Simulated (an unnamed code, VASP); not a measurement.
# DyN: VASP beside the unnamed code

One calculation is typed for both programs; each brings its own data sets and cutoff. How far apart do they land? The cell comes out of the VASP series on this material, whose earlier steps may have relaxed, scaled or displaced it; both programs get it as it stands.

Program: the unnamed code. Level of theory: plane waves, with VASP 6.6.1 beside it; relaxation of cell and atoms at LDA. Results are calculated unless marked as measured.

In doubt: a part-filled 4f shell, where there is one, can sit in one of many states, so energies may not be the lowest and differences between runs may mislead; derivatives with an open 4f shell can jump between states, which bears on forces and vibrations.

## 1. The structure

The structure is cubic, space group Fm-3m (No. 225). The conventional cell has a = 4.768 Å, b = 4.768 Å, c = 4.768 Å, α = 90.00°, β = 90.00°, γ = 90.00°. Nearest to Dy lie 6 N at 2.38 Å. Nearest to N lie 6 Dy at 2.38 Å. Farther neighbours and most contacts between anions are not listed.

Coordinates:

```cif
data_structure
_symmetry_space_group_name_H-M 'Fm-3m'
_symmetry_Int_Tables_number 225
_cell_length_a 4.7684
_cell_length_b 4.7684
_cell_length_c 4.7684
_cell_angle_alpha 90.000
_cell_angle_beta 90.000
_cell_angle_gamma 90.000
_cell_volume 108.42
loop_
_atom_site_label
_atom_site_type_symbol
_atom_site_symmetry_multiplicity
_atom_site_Wyckoff_symbol
_atom_site_fract_x
_atom_site_fract_y
_atom_site_fract_z
_atom_site_occupancy
Dy1 Dy 4 a 0.00000 0.00000 0.00000 1
N1 N 4 b 0.50000 0.00000 0.00000 1
```

## 2. VASP: relaxation of cell and atoms, LDA

The relaxed volume is the usual yardstick between codes: its relative difference is about their pressure difference at one cell divided by the bulk modulus.

Lines of VASP's logs that name or quote its potential files are left out.

Contents of INCAR:

```
SYSTEM = DyN
PREC = Accurate
ENCUT = 520
EDIFF = 1E-06
NELM = 100
ISMEAR = 0
SIGMA = 0.03
LREAL = .FALSE.
ALGO = Normal
GGA = CA
NBANDS = 19
ISPIN = 2
MAGMOM = 5 0
LMAXMIX = 6
LORBIT = 11
LWAVE = .FALSE.
LCHARG = .FALSE.
KPAR = 4
IBRION = 2
NSW = 50
ISIF = 3
EDIFFG = -0.01
```

Contents of POSCAR:

```
DyN
1.0
    0.0000000000      2.3842194895      2.3842194895
    2.3842194895      0.0000000000      2.3842194895
    2.3842194895      2.3842194895      0.0000000000
Dy N
1 1
Direct
    0.0000000000      0.0000000000      0.0000000000
    0.5000000000      0.5000000000      0.5000000000
```

Contents of KPOINTS:

```
Automatic mesh
0
Gamma
8 8 8
0 0 0
```

Potentials, in the order of the species: Dy and N (PBE family, release 64).

Started as:

```bash
> mpirun -np 4 vasp_std
```

Numbers of over 12 decimals in the logs are rounded to 6 here.

The log of the run:

```text
[banner, memory and clock lines left out]
running    4 mpi-ranks, on    1 nodes
 distrk:  each k-point on    1 cores,    4 groups
 distr:  one band on    1 cores,    1 groups

 POSCAR found type information on POSCAR DyN
 POSCAR found :  2 types and       2 ions
|                                                                             |
|               ----> ADVICE to this user running VASP <----                  |
|                                                                             |
|     You enforced a specific xc type in the INCAR file but a different       |
|     [... a line on the potential file left out ...]
|     I HOPE YOU KNOW WHAT YOU ARE DOING!                                     |
|                                                                             |

 LDA part: xc-table for (Slater(with rela. corr.)+CA(PZ))
 , standard interpolation
 POSCAR, INCAR and KPOINTS ok, starting setup
 FFT: planning ... GRIDC
 FFT: planning ... GRID_SOFT
 FFT: planning ... GRID
 WAVECAR not read
 entering main loop
       N       E                     dE             d eps       ncg     rms          rms(c)
DAV:   1     0.124389480279E+03    0.12439E+03   -0.96160E+03  2799   0.737E+03
DAV:   2    -0.495206684965E+01   -0.12934E+03   -0.11812E+03  2835   0.438E+02
DAV:   3    -0.229550479399E+02   -0.18003E+02   -0.17255E+02  3213   0.143E+02
DAV:   4    -0.250502351686E+02   -0.20952E+01   -0.20690E+01  4311   0.354E+01
DAV:   5    -0.251441229997E+02   -0.93888E-01   -0.93533E-01  3776   0.894E+00    0.351E+01
DAV:   6    -0.607300173673E+02   -0.35586E+02   -0.14515E+02  2818   0.492E+02    0.519E+02
DAV:   7    -0.489399542606E+02    0.11790E+02   -0.66308E+00  3379   0.479E+01    0.477E+02
DAV:   8    -0.376564583319E+02    0.11283E+02   -0.20571E+00  4071   0.484E+01    0.303E+02
DAV:   9    -0.233077906583E+02    0.14349E+02   -0.29088E+02  2953   0.197E+02    0.128E+02
DAV:  10    -0.241564318624E+02   -0.84864E+00   -0.90236E+00  3428   0.187E+01    0.486E+01
DAV:  11    -0.235547970533E+02    0.60163E+00   -0.77874E-01  3975   0.136E+01    0.637E+01
DAV:  12    -0.230783413150E+02    0.47646E+00   -0.20542E-01  3882   0.131E+01    0.919E+01
DAV:  13    -0.229989417771E+02    0.79400E-01   -0.63283E-02  3987   0.205E+00    0.105E+02
DAV:  14    -0.230221803382E+02   -0.23239E-01   -0.85461E-03  3856   0.131E+00    0.118E+02
[...]
DAV:  57    -0.205468629728E+02    0.32798E-04   -0.27477E-04  2998   0.409E-01    0.624E-02
DAV:  58    -0.205468470636E+02    0.15909E-04   -0.23620E-04  3428   0.331E-01    0.628E-02
DAV:  59    -0.205468441220E+02    0.29416E-05   -0.15578E-05  2974   0.994E-02    0.707E-02
DAV:  60    -0.205468455195E+02   -0.13975E-05   -0.21756E-05  2141   0.134E-01    0.854E-02
DAV:  61    -0.205468423526E+02    0.31669E-05   -0.32052E-05  1747   0.136E-01    0.746E-02
DAV:  62    -0.205468438346E+02   -0.14820E-05   -0.10399E-05  1249   0.835E-02    0.725E-02
DAV:  63    -0.205468452285E+02   -0.13939E-05   -0.40057E-06  1492   0.442E-02    0.597E-02
DAV:  64    -0.205468455886E+02   -0.36016E-06   -0.57736E-07  1358   0.143E-02
   1 F= -.20546846E+02 E0= -.20543176E+02  d E =-.205468E+02  mag=     5.0350
[...]
2 F= -.20557267E+02 E0= -.20555794E+02  d E =-.104215E-01  mag=     5.0348
[...]
3 F= -.20558105E+02 E0= -.20556589E+02  d E =-.112599E-01  mag=     5.0354
[...]
4 F= -.20558134E+02 E0= -.20556622E+02  d E =-.112889E-01  mag=     5.0356
[...]
5 F= -.20558123E+02 E0= -.20556616E+02  d E =-.112772E-01  mag=     5.0354
 curvature:  -0.44 expect dE=-0.132E-03 dE for cont linesearch -0.132E-03
 ZBRENT: interpolating
 opt :   0.2388  next Energy=   -20.558148 (dE=-0.113E-01)
 bond charge predicted
       N       E                     dE             d eps       ncg     rms          rms(c)
DAV:   1    -0.205588012349E+02   -0.67771E-03   -0.51854E-03  3089   0.237E+00    0.121E+00
DAV:   2    -0.205592905304E+02   -0.48930E-03   -0.14330E-02  2506   0.654E+00    0.230E+00
DAV:   3    -0.205581389393E+02    0.11516E-02   -0.41800E-03  2660   0.384E+00    0.244E-01
DAV:   4    -0.205581542562E+02   -0.15317E-04   -0.13569E-04  4143   0.331E-01    0.557E-01
DAV:   5    -0.205581472802E+02    0.69761E-05   -0.19524E-05  3851   0.192E-01    0.557E-01
DAV:   6    -0.205581449595E+02    0.23207E-05   -0.92003E-06  2017   0.165E-01    0.387E-01
DAV:   7    -0.205581421931E+02    0.27664E-05   -0.39222E-05  2752   0.283E-01    0.246E-02
DAV:   8    -0.205581407942E+02    0.13988E-05   -0.14554E-05  3255   0.641E-02    0.107E-01
DAV:   9    -0.205581405041E+02    0.29011E-06   -0.10257E-06  1490   0.352E-02
   6 F= -.20558141E+02 E0= -.20556626E+02  d E =-.112949E-01  mag=     5.0350
 curvature:  -0.08 expect dE=-0.159E-05 dE for cont linesearch -0.159E-05
 trial: gam=-0.09171 g(F)=  0.750E-60 g(S)=  0.187E-04 ort = 0.183E-03 (trialstep = 0.848E+00)
 search vector abs. value=  0.195E-06
 reached required accuracy - stopping structural energy minimisation
```

OUTCAR, selected parts (step 2):

```text
ion  position               nearest neighbor table
   1  0.000  0.000  0.000-   2 2.38   2 2.38   2 2.38   2 2.38   2 2.38   2 2.38
   2  0.500  0.500  0.500-   1 2.38   1 2.38   1 2.38   1 2.38   1 2.38   1 2.38

  LATTYP: Found a face centered cubic cell.
 ALAT       =     4.7684389790

 Subroutine GETGRP returns: Found 48 space group operations
 (whereof 48 operations were pure point group operations)

The static configuration has the point symmetry O_h .

 Found     29 irreducible k-points:

   k-points           NKPTS =     29   k-points in BZ     NKDIM =     29   number of bands    NBANDS=     19

   dimension x,y,z NGX =    28 NGY =   28 NGZ =   28
   dimension x,y,z NGXF=    56 NGYF=   56 NGZF=   56

   ENCUT  =  520.0 eV  38.22 Ry    6.18 a.u.   6.27  6.27  6.27*2*pi/ulx,y,z

   NELECT =      25.0000    total number of electrons

 k-points in reciprocal lattice and weights: Automatic mesh
   0.00000000  0.00000000  0.00000000       0.002
   0.12500000  0.00000000  0.00000000       0.016
   0.25000000  0.00000000  0.00000000       0.016
   0.37500000  0.00000000  0.00000000       0.016
   0.50000000  0.00000000  0.00000000       0.008
   0.12500000  0.12500000  0.00000000       0.012
   0.25000000  0.12500000  0.00000000       0.047
   0.37500000  0.12500000  0.00000000       0.047
   0.50000000  0.12500000  0.00000000       0.047
[...]
-0.37500000  0.50000000  0.12500000       0.023
  -0.25000000  0.50000000  0.25000000       0.012

 average (electrostatic) potential at core
       1 -37.5801       2 -63.0633

 E-fermi :   4.1117

 spin component 1
 k-point     1 :       0.0000    0.0000    0.0000
  band No.  band energies     occupation
    ...
     11       0.9278      1.00000
     12       0.9278      1.00000
     13       4.0595      0.99307
     14       4.0595      0.99307
     15       4.0595      0.99306
     16       6.8386      0.00000
     17       6.8386      0.00000
     18       6.8386      0.00000
     19       8.2336      0.00000

 k-point     2 :       0.1250    0.0000    0.0000
  band No.  band energies     occupation
    ...
     11       0.9000      1.00000
     12       0.9287      1.00000
     13       3.0871      1.00000
     14       3.4042      1.00000
     15       3.4042      1.00000
     16       7.0674      0.00000
     17       7.3047      0.00000
     18       7.3047      0.00000
     19       9.1272      0.00000

 k-point     3 :       0.2500    0.0000    0.0000
  band No.  band energies     occupation
    ...
     11       0.8424      1.00000
     12       0.9310      1.00000
     13       1.5863      1.00000
     14       2.2848      1.00000
     15       2.2848      1.00000
     16       7.6479      0.00000
     17       8.4758      0.00000
     18       8.4758      0.00000
     19      10.7696      0.00000

 k-point     4 :       0.3750    0.0000    0.0000
  band No.  band energies     occupation
    ...
     11       0.7953      1.00000
     12       0.7953      1.00000
     13       0.9332      1.00000
     14       1.3732      1.00000
     15       1.3732      1.00000
     16       8.7612      0.00000
     17       9.9482      0.00000
     18       9.9482      0.00000
     19      11.7304      0.00000

 k-point     5 :       0.5000    0.0000    0.0000
  band No.  band energies     occupation
    ...
     11       0.7801      1.00000
     12       0.7801      1.00000
     13       0.9296      1.00000
     14       0.9296      1.00000
     15       0.9341      1.00000
     16       9.7418      0.00000
     17      10.7437      0.00000
     18      10.7437      0.00000
     19      11.4479      0.00000

 k-point     6 :       0.1250    0.1250    0.0000
  band No.  band energies     occupation
    ...
     11       0.9009      1.00000
     12       0.9036      1.00000
     13       2.4493      1.00000
     14       3.7067      1.00000
     15       3.7067      1.00000
     16       6.1282      0.00000
     17       7.9537      0.00000
     18       7.9537      0.00000
     19       8.7836      0.00000

  Total       -0.0160747     -0.0160747     -0.0160747      0.0000000      0.0000000      0.0000000
  in kB       -0.9527223     -0.9527223     -0.9527223      0.0000000      0.0000000      0.0000000
  external PRESSURE =      -0.9527223 kB  Pullay stress =       0.0000000 kB

  energy-cutoff  :      520.00
  volume of cell :       27.03
      direct lattice vectors                 reciprocal lattice vectors
    -0.000000000  2.382057909  2.382057909    -0.209902538  0.209902538  0.209902538
     2.382057909  0.000000000  2.382057909     0.209902538 -0.209902538  0.209902538
     2.382057909  2.382057909 -0.000000000     0.209902538  0.209902538 -0.209902538

 POSITION                                       TOTAL-FORCE (eV/Angst)
 -----------------------------------------------------------------------------------
      0.00000      0.00000      0.00000        -0.000000     -0.000000     -0.000000
      2.38206      2.38206      2.38206         0.000000      0.000000      0.000000
 -----------------------------------------------------------------------------------
    total drift:                               -0.000000      0.000000      0.000000

  FREE ENERGIE OF THE ION-ELECTRON SYSTEM (eV)
  ---------------------------------------------------
  free  energy   TOTEN  =       -20.5581405041 eV

  energy  without entropy=      -20.5551124398  energy(sigma->0) =      -20.55662647

 reached required accuracy - stopping structural energy minimisation

 total charge
# of ion       s       p       d       f       tot
--------------------------------------------------
    1        2.111   5.917   0.749   9.066  17.843
    2        1.239   2.415   0.000   0.000   3.655
--------------------------------------------------
tot          3.350   8.332   0.749   9.066  21.498

 magnetization (x)
# of ion       s       p       d       f       tot
--------------------------------------------------
    1        0.004  -0.038   0.025   4.878   4.870
    2        0.001   0.071   0.000   0.000   0.072
--------------------------------------------------
tot          0.005   0.034   0.025   4.878   4.942

[... 6 further parts left out ...]
```

Without U or exact exchange the f electrons of Dy come out too delocalised, which can shrink the cell and pin f bands at the Fermi level. The PAW data sets were made with PBE, a small mismatch for LDA.

(Part 1 of 2 ends here.)

[Lines on the potential files, build, host, timing and source positions are cut from VASP's logs without a mark.]

[Logs are printed without paths, hosts, clocks, repeated set-up lines and the standing remarks that a program may print on its own settings, such as how far it seeks lower states.]

[Hosts, paths, dates, database ids (printed as entryN), source tags and the programs' standing remarks are cut or masked in the printed files.]
